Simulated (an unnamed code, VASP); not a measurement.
## Two plane-wave programs on Si

INCAR

```
SYSTEM = Si
PREC = Accurate
ENCUT = 520
EDIFF = 1E-6
ISMEAR = 0
SIGMA = 0.03
LREAL = .False.
LASPH = .True.
NELM = 100
ALGO = Normal
ISIF = 2
LWAVE = .False.
LCHARG = .False.
NBANDS = 16
```

Contents of KPOINTS:

```
Automatic mesh
0
Gamma
  12 12 6
  0 0 0
```

The input POSCAR:

```
Si
1.0
    3.8313174605      0.0000000000      0.0000000000
   -1.9156587303      3.3180182508      0.0000000000
    0.0000000000      0.0000000000      6.3326220002
Si
4
Direct
    0.4237487492      0.8474974984      0.0630095000
    0.6666666667      0.3333333333      0.5630095000
    0.3333333333      0.6666666667      0.4369905000
    0.6666666667      0.3333333333      0.9369905000
```

Input for the unnamed code:

```yaml
crystal:
  lattice:
    - [3.8313174605, 0.0, 0.0]
    - [-1.9156587303, 3.3180182508, 0.0]
    - [0.0, 0.0, 6.3326220002]
  atoms:
    - { symbol: Si, position: [0.4237487492, 0.8474974984, 0.0630095] }
    - { symbol: Si, position: [0.6666666667, 0.3333333333, 0.5630095] }
    - { symbol: Si, position: [0.3333333333, 0.6666666667, 0.4369905] }
    - { symbol: Si, position: [0.6666666667, 0.3333333333, 0.9369905] }
basis:
  ecutwfc: 420
kpoints:
  mp_grid: { grid: [12, 12, 6] }
hamiltonian:
  xc: lda
scf:
  occupations: { method: gaussian, width: 0.03 }
output:
  forces: true
  stress: true
  eigenvalues: true
```

Alike in both runs: task single point; functional LDA; k mesh 12 × 12 × 6; occupations gaussian, width 0.03 eV; no spin polarisation.

|  | VASP | unnamed code |
| --- | --- | --- |
| version | VASP 6.6.1 | unnamed code |
| potentials or method | VASP PAW LDA potentials, release 64 (Si), cutoff 520 eV | scalar-relativistic, plane waves, PAW |
| valence electrons in the cell | 16 | 16 |

|  | VASP | unnamed code | unnamed code less VASP |
| --- | --- | --- | --- |
| gap on the k mesh at the Fermi level (eV) | none | none | - |
| pressure (GPa) | 9.4 | 9.5 | +0.07 |
| traceless stress, the component that is largest in VASP (GPa) | 21.42 | 21.53 | +0.108 |
| rms of the force components (eV/Å) | 6.080 | 6.112 | +0.0316 |

LDA's correlation is that of Perdew and Zunger in VASP and of Perdew and Wang (1992) in the unnamed code. Atom by atom the forces differ by 0.032 eV/Å (rms over components). A gap of «none» marks a metal or a gap that the smearing closes.

How long it took:

|  | unnamed code | VASP |
| --- | --- | --- |
| wall time | 18 s | not given |
| run on | 1 thread | 1 core |
| processor | Intel Xeon Platinum 8488C (Sapphire Rapids) | AMD EPYC 7R13 |
| launch command | `dft run input.yaml --threads 1 --pin off --max-ram 2560MiB --backend cpu --events-out ev --progress --plain --runs-dir out` | `mpirun -np 1 vasp_std > vasp.out` |

Each run was timed once on a shared host, so it is rough. A time includes anything else that the run computed. The unnamed code was a development build.
